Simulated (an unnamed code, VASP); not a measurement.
# AlRu: VASP beside the unnamed code, part 2 of 2

Wanted: the spread between two codes on one cell, functional and k mesh. The cell is taken from a series of runs on this material, whose earlier steps may have relaxed, scaled, displaced or heated it; both programs get it as it stands.

VASP 6.6.1 and the unnamed code.

So far: Set-up; the unnamed code: zone-centre phonons, LDA.

### Step 3. VASP: zone-centre phonons, LDA

Level of this step: LDA; plane waves and PAW (Al, Ru_pv) (VASP).

The same cell, functional (in two slightly different forms), mesh and smearing now go to VASP, with its own data sets.

Lines of VASP's logs that name or quote its potential files are left out.

Input file INCAR:

```
SYSTEM = AlRu
PREC = Accurate
ENCUT = 500
EDIFF = 1E-08
NELM = 120
ISMEAR = 1
SIGMA = 0.2
LREAL = .FALSE.
ALGO = Normal
GGA = CA
NBANDS = 14
LASPH = .TRUE.
LORBIT = 11
LWAVE = .FALSE.
LCHARG = .FALSE.
ISIF = 2
IBRION = 8
GGA_COMPAT = .FALSE.
KPAR = 2
```

Input file POSCAR:

```
AlRu
1.0
    2.9442407166      0.0000000000      0.0000000000
    0.0000000000      2.9442407166      0.0000000000
    0.0000000000      0.0000000000      2.9831747460
Al Ru
1 1
Direct
    0.0000000000      0.0000000000      0.0000000000
    0.5000000000      0.5000000000      0.5000000000
```

Input file KPOINTS:

```
Automatic mesh
0
Gamma
16 16 16
0 0 0
```

Potentials, in the order of the species: Al and Ru_pv (LDA family, release 64).

Command:

```bash
$ mpirun -np 2 vasp_std
```

Numbers of over 12 decimals in the logs are rounded to 6 here.

Output:

```text
[banner, memory and clock lines left out]
running    2 mpi-ranks, on    1 nodes
 distrk:  each k-point on    1 cores,    2 groups
 distr:  one band on    1 cores,    1 groups

 POSCAR found type information on POSCAR AlRu
 POSCAR found :  2 types and       2 ions
 LDA part: xc-table for (Slater(with rela. corr.)+CA(PZ))
 , standard interpolation
 POSCAR, INCAR and KPOINTS ok, starting setup
 FFT: planning ... GRIDC
 FFT: planning ... GRID_SOFT
 FFT: planning ... GRID
 WAVECAR not read
 entering main loop
       N       E                     dE             d eps       ncg     rms          rms(c)
DAV:   1     0.111482573496E+03    0.11148E+03   -0.92777E+03 11762   0.110E+03
DAV:   2    -0.149946656975E+02   -0.12648E+03   -0.12077E+03 12384   0.316E+02
DAV:   3    -0.168639140971E+02   -0.18692E+01   -0.18575E+01 14054   0.406E+01
DAV:   4    -0.168784912336E+02   -0.14577E-01   -0.14573E-01 14292   0.358E+00
DAV:   5    -0.168787373845E+02   -0.24615E-03   -0.24607E-03 14754   0.392E-01    0.133E+01
DAV:   6    -0.162715344371E+02    0.60720E+00   -0.25683E+00 11970   0.185E+01    0.246E+00
DAV:   7    -0.161993790010E+02    0.72155E-01   -0.20685E-01 12120   0.540E+00    0.228E+00
DAV:   8    -0.161792275271E+02    0.20151E-01   -0.22221E-02 14106   0.115E+00    0.204E-01
DAV:   9    -0.161790673600E+02    0.16017E-03   -0.72411E-04 14290   0.159E-01    0.132E-01
DAV:  10    -0.161790492197E+02    0.18140E-04   -0.39559E-05 13774   0.749E-02    0.144E-02
DAV:  11    -0.161790481802E+02    0.10394E-05   -0.42877E-06 14706   0.254E-02    0.631E-03
DAV:  12    -0.161790481019E+02    0.78315E-07   -0.98026E-08 13872   0.319E-03    0.284E-04
DAV:  13    -0.161790481018E+02    0.85265E-10   -0.24111E-09 10908   0.435E-04
   1 F= -.16179048E+02 E0= -.16178591E+02  d E =-.137236E-02
 Linear response reoptimize wavefunctions to high precision
DAV:   1    -0.161790481019E+02   -0.38654E-10   -0.20870E-10 10982   0.131E-04
 Linear response DOF=           4
 Linear response progress:
  Degree of freedom:   1/  4
       N       E                     dE             d eps       ncg     rms          rms(c)
RMM:   1    -0.662406744598E-02   -0.66241E-02    0.35000E-03 37361   0.112E+00
RMM:   2    -0.608422388127E-02    0.53984E-03   -0.39687E-04 30399   0.147E-01    0.622E-02
RMM:   3    -0.602119275248E-02    0.63031E-04   -0.17366E-04 29980   0.809E-02    0.294E-02
RMM:   4    -0.608507904463E-02   -0.63886E-04   -0.89045E-05 31919   0.543E-02    0.708E-03
RMM:   5    -0.608774976366E-02   -0.26707E-05   -0.25243E-06 30659   0.150E-02    0.186E-03
RMM:   6    -0.609106835245E-02   -0.33186E-05   -0.23620E-07 35029   0.404E-03    0.722E-04
RMM:   7    -0.608958448290E-02    0.14839E-05   -0.22330E-08 32828   0.117E-03    0.101E-04
RMM:   8    -0.608971274337E-02   -0.12826E-06   -0.25974E-09 34602   0.304E-04    0.746E-05
RMM:   9    -0.608979456500E-02   -0.81822E-07   -0.14521E-10 36973   0.856E-05    0.183E-05
RMM:  10    -0.608979707650E-02   -0.25115E-08   -0.10729E-10 36190   0.325E-05    0.298E-06
 first order change of Fermi-energy   0.13215E-03
 force on displaced ion       1 direction 1 :  -8.254   0.000   0.000
 Linear response progress:
  Degree of freedom:   2/  4
       N       E                     dE             d eps       ncg     rms          rms(c)
RMM:   1    -0.691476391960E-02   -0.69148E-02    0.44841E-03 20676   0.117E+00
RMM:   2    -0.633054907007E-02    0.58421E-03   -0.38360E-04 16932   0.153E-01    0.645E-02
RMM:   3    -0.625936958656E-02    0.71179E-04   -0.19193E-04 16653   0.859E-02    0.299E-02
RMM:   4    -0.632555037241E-02   -0.66181E-04   -0.95886E-05 17710   0.564E-02    0.733E-03
RMM:   5    -0.632810018292E-02   -0.25498E-05   -0.28802E-06 16972   0.158E-02    0.199E-03
RMM:   6    -0.633200507440E-02   -0.39049E-05   -0.30822E-07 19311   0.439E-03    0.763E-04
RMM:   7    -0.633030839357E-02    0.16967E-05   -0.30019E-08 18151   0.128E-03    0.107E-04
RMM:   8    -0.633041139534E-02   -0.10300E-06   -0.54628E-09 19031   0.327E-04    0.830E-05
RMM:   9    -0.633049921248E-02   -0.87817E-07   -0.96071E-10 20403   0.903E-05    0.173E-05
RMM:  10    -0.633050670435E-02   -0.74919E-08    0.96472E-10 19769   0.396E-05    0.344E-06
 first order change of Fermi-energy  -0.18444E-03
 force on displaced ion       1 direction 3 :  -0.000  -0.000  -8.418
 Linear response progress:
  Degree of freedom:   3/  4
       N       E                     dE             d eps       ncg     rms          rms(c)
RMM:   1    -0.531101199158E+00   -0.53110E+00    0.41532E+00 21441   0.641E+01
RMM:   2    -0.640183299101E+00   -0.10908E+00   -0.11928E-01 30292   0.306E+00    0.157E-01
RMM:   3    -0.640378712777E+00   -0.19541E-03   -0.21370E-03 35040   0.359E-01    0.881E-02
RMM:   4    -0.639914770420E+00    0.46394E-03   -0.21810E-04 35365   0.137E-01    0.206E-02
RMM:   5    -0.639843810917E+00    0.70960E-04   -0.17108E-05 37440   0.344E-02    0.978E-03
RMM:   6    -0.639793234496E+00    0.50576E-04   -0.18657E-06 38292   0.102E-02    0.797E-04
RMM:   7    -0.639794903468E+00   -0.16690E-05    0.56208E-07 39520   0.230E-03    0.358E-04
RMM:   8    -0.639796891591E+00   -0.19881E-05   -0.56862E-07 39985   0.828E-04    0.123E-04
RMM:   9    -0.639797666117E+00   -0.77453E-06   -0.31589E-07 41030   0.405E-04    0.663E-05
RMM:  10    -0.639798828347E+00   -0.11622E-05   -0.12663E-07 40785   0.265E-04    0.700E-06
RMM:  11    -0.639798789743E+00    0.38604E-07    0.28810E-08 45627   0.154E-04    0.387E-06
RMM:  12    -0.639798712686E+00    0.77057E-07    0.35004E-08 44045   0.113E-04    0.188E-06
RMM:  13    -0.639798690133E+00    0.22553E-07    0.26347E-08 44234   0.919E-05    0.110E-06
RMM:  14    -0.639798691416E+00   -0.12828E-08    0.10834E-08 44998   0.786E-05    0.111E-06
 first order change of Fermi-energy   0.80251E-03
 force on displaced ion       2 direction 1 :  -8.254   0.000   0.000
 Linear response progress:
  Degree of freedom:   4/  4
       N       E                     dE             d eps       ncg     rms          rms(c)
RMM:   1    -0.533740943543E+00   -0.53374E+00    0.41949E+00 11967   0.641E+01
RMM:   2    -0.642903180054E+00   -0.10916E+00   -0.11944E-01 16846   0.305E+00    0.160E-01
RMM:   3    -0.643138462610E+00   -0.23528E-03   -0.21199E-03 19417   0.356E-01    0.901E-02
RMM:   4    -0.642719563248E+00    0.41890E-03   -0.21981E-04 19485   0.137E-01    0.205E-02
RMM:   5    -0.642644419726E+00    0.75144E-04   -0.17352E-05 20763   0.346E-02    0.103E-02
RMM:   6    -0.642585124002E+00    0.59296E-04   -0.16530E-06 20928   0.102E-02    0.720E-04
RMM:   7    -0.642586924867E+00   -0.18009E-05   -0.25453E-07 22090   0.231E-03    0.371E-04
RMM:   8    -0.642589783706E+00   -0.28588E-05   -0.45334E-08 22461   0.810E-04    0.140E-04
RMM:   9    -0.642590755727E+00   -0.97202E-06   -0.65858E-08 22397   0.427E-04    0.627E-05
RMM:  10    -0.642591872188E+00   -0.11165E-05   -0.40747E-08 23059   0.268E-04    0.714E-06
RMM:  11    -0.642591839949E+00    0.32239E-07   -0.40091E-08 24983   0.152E-04    0.365E-06
RMM:  12    -0.642591781423E+00    0.58526E-07   -0.16088E-08 24540   0.114E-04    0.127E-06
RMM:  13    -0.642591747720E+00    0.33703E-07   -0.14714E-08 24659   0.938E-05    0.824E-07
RMM:  14    -0.642591750065E+00   -0.23458E-08   -0.13751E-08 24308   0.821E-05    0.629E-07
 first order change of Fermi-energy   0.21043E-02
 force on displaced ion       2 direction 3 :  -0.000  -0.000  -8.415
 Linear response finished
```

From OUTCAR (step 3):

```text
ion  position               nearest neighbor table
   1  0.000  0.000  0.000-   2 2.56   2 2.56   2 2.56   2 2.56   2 2.56   2 2.56   2 2.56   2 2.56

  LATTYP: Found a simple tetragonal cell.
 ALAT       =     2.9442407166
 C/A-ratio  =     1.0132237929

 Subroutine GETGRP returns: Found 16 space group operations
 (whereof 16 operations were pure point group operations)

The static configuration has the point symmetry D_4h.

 Found    405 irreducible k-points:

   k-points           NKPTS =    405   k-points in BZ     NKDIM =    405   number of bands    NBANDS=     14

   dimension x,y,z NGX =    24 NGY =   24 NGZ =   24
   dimension x,y,z NGXF=    48 NGYF=   48 NGZF=   48

   ENCUT  =  500.0 eV  36.75 Ry    6.06 a.u.   5.37  5.37  5.44*2*pi/ulx,y,z

   NELECT =      17.0000    total number of electrons

 k-points in reciprocal lattice and weights: Automatic mesh
   0.00000000  0.00000000  0.00000000       0.000
   0.06250000  0.00000000  0.00000000       0.001
   0.12500000  0.00000000  0.00000000       0.001
   0.18750000  0.00000000  0.00000000       0.001
   0.25000000  0.00000000  0.00000000       0.001
   0.31250000  0.00000000  0.00000000       0.001
   0.37500000  0.00000000  0.00000000       0.001
   0.43750000  0.00000000  0.00000000       0.001
   0.50000000  0.00000000  0.00000000       0.000
[...]
0.50000000  0.43750000  0.50000000       0.001
   0.50000000  0.50000000  0.50000000       0.000

 average (electrostatic) potential at core
       1 -66.2713       2 -67.9493

  Total        0.0979733      0.0979733     -0.2863032      0.0000000      0.0000000      0.0000000
  in kB        6.0700620      6.0700620    -17.7382800      0.0000000      0.0000000      0.0000000
  external PRESSURE =      -1.8660520 kB  Pullay stress =       0.0000000 kB

  energy-cutoff  :      500.00
  volume of cell :       25.86
      direct lattice vectors                 reciprocal lattice vectors
     2.944240717  0.000000000  0.000000000     0.339646142  0.000000000  0.000000000
     0.000000000  2.944240717  0.000000000     0.000000000  0.339646142  0.000000000
     0.000000000  0.000000000  2.983174746     0.000000000  0.000000000  0.335213350

 POSITION                                       TOTAL-FORCE (eV/Angst)
 -----------------------------------------------------------------------------------
      0.00000      0.00000      0.00000         0.000000      0.000000      0.000000
      1.47212      1.47212      1.49159         0.000000      0.000000      0.000000
 -----------------------------------------------------------------------------------
    total drift:                                0.000000     -0.000000     -0.000000

 Eigenvectors and eigenvalues of the dynamical matrix
 ----------------------------------------------------

   1 f  =    9.828738 THz    61.755782 2PiTHz  327.851409 cm-1    40.648376 meV
             X         Y         Z           dx          dy          dz
      0.000000  0.000000  0.000000    -0.000000   -0.000000   -0.888460
      1.472120  1.472120  1.491587    -0.000000    0.000000    0.458954

   2 f  =    9.732558 THz    61.151464 2PiTHz  324.643183 cm-1    40.250607 meV
             X         Y         Z           dx          dy          dz
      0.000000  0.000000  0.000000    -0.000000   -0.888418    0.000000
      1.472120  1.472120  1.491587     0.000000    0.459035   -0.000000

   3 f  =    9.732558 THz    61.151464 2PiTHz  324.643183 cm-1    40.250607 meV
             X         Y         Z           dx          dy          dz
      0.000000  0.000000  0.000000     0.888418    0.000000    0.000000
      1.472120  1.472120  1.491587    -0.459035    0.000000    0.000000

   4 f/i=    0.000093 THz     0.000585 2PiTHz    0.003107 cm-1     0.000385 meV
             X         Y         Z           dx          dy          dz
      0.000000  0.000000  0.000000     0.268821   -0.372086   -0.000000
      1.472120  1.472120  1.491587     0.520278   -0.720137   -0.000000

   5 f/i=    0.000093 THz     0.000585 2PiTHz    0.003107 cm-1     0.000385 meV
             X         Y         Z           dx          dy          dz
      0.000000  0.000000  0.000000     0.372086    0.268821    0.000000
      1.472120  1.472120  1.491587     0.720137    0.520278    0.000000

   6 f/i=    0.000801 THz     0.005033 2PiTHz    0.026721 cm-1     0.003313 meV
             X         Y         Z           dx          dy          dz
      0.000000  0.000000  0.000000    -0.000000   -0.000000    0.458954
      1.472120  1.472120  1.491587    -0.000000   -0.000000    0.888460

 ELASTIC MODULI CONTR FROM IONIC RELAXATION (kBar)
 Direction    XX          YY          ZZ          XY          YZ          ZX
 --------------------------------------------------------------------------------
 XX           0.0000      0.0000      0.0000      0.0000      0.0000      0.0000
 YY           0.0000      0.0000      0.0000      0.0000      0.0000      0.0000
 ZZ           0.0000      0.0000      0.0000      0.0000      0.0000      0.0000
 XY           0.0000      0.0000      0.0000      0.0000      0.0000      0.0000
 YZ           0.0000      0.0000      0.0000      0.0000      0.0000      0.0000
 ZX           0.0000      0.0000      0.0000      0.0000      0.0000      0.0000
 --------------------------------------------------------------------------------
```

### Step 4. Differences

Known differences besides the potentials themselves: the two LDA forms differ slightly; the data sets hold 19 valence electrons in the unnamed code (on its PAW soft_1 files) and 17 in VASP; the cutoff is 420 eV in the unnamed code and 500 eV in VASP; VASP's log shows a relativistic correction to its local exchange, the unnamed code's none. Total energies have different zeros and are not compared.

Both answers:

| quantity | unnamed code | VASP | difference |
| --- | --- | --- | --- |
| optical mode 1 to 2 (cm⁻¹) | 321.9 | 324.6 | -0.84 % |
| optical mode 3 (cm⁻¹) | 325.0 | 327.9 | -0.86 % |

Modes are paired by rising frequency, not by their patterns, so a pair may set unlike modes beside each other; they are those without the splitting of longitudinal modes.

### Step 5. Outcome

```yaml
r_m_s_difference_of_the_optical_zone_centre_modes_each_program_s_sorted_by_frequency_zone_centre_phonons_lda: 2.8 cm⁻¹
difference_in_optical_mode_3_zone_centre_phonons_lda: -0.9 %
```

**Reading.** The r.m.s. difference of the optical zone-centre modes, each program's sorted by frequency is 2.8 cm⁻¹ (zone-centre phonons, LDA). The data sets hold unlike numbers of valence electrons (19 in the unnamed code and 17 in VASP), so part of the differences may come from the potentials. Among the rows given in per cent, the largest difference of the zone-centre phonons, LDA pair is in optical mode 3, -0.9 %. How closely two codes agree says nothing of how well the functional describes the real material.

[Lines on the potential files, build, host, timing and source positions are cut from VASP's logs without a mark.]

[Logs are printed without paths, hosts, clocks, repeated set-up lines and the standing remarks that a program may print on its own settings, such as how far it seeks lower states.]

[Hosts, paths, dates, database ids (printed as entryN), source tags and the programs' standing remarks are cut or masked in the printed files.]

[VASP runs that did not converge can be left out without a line of their own.]
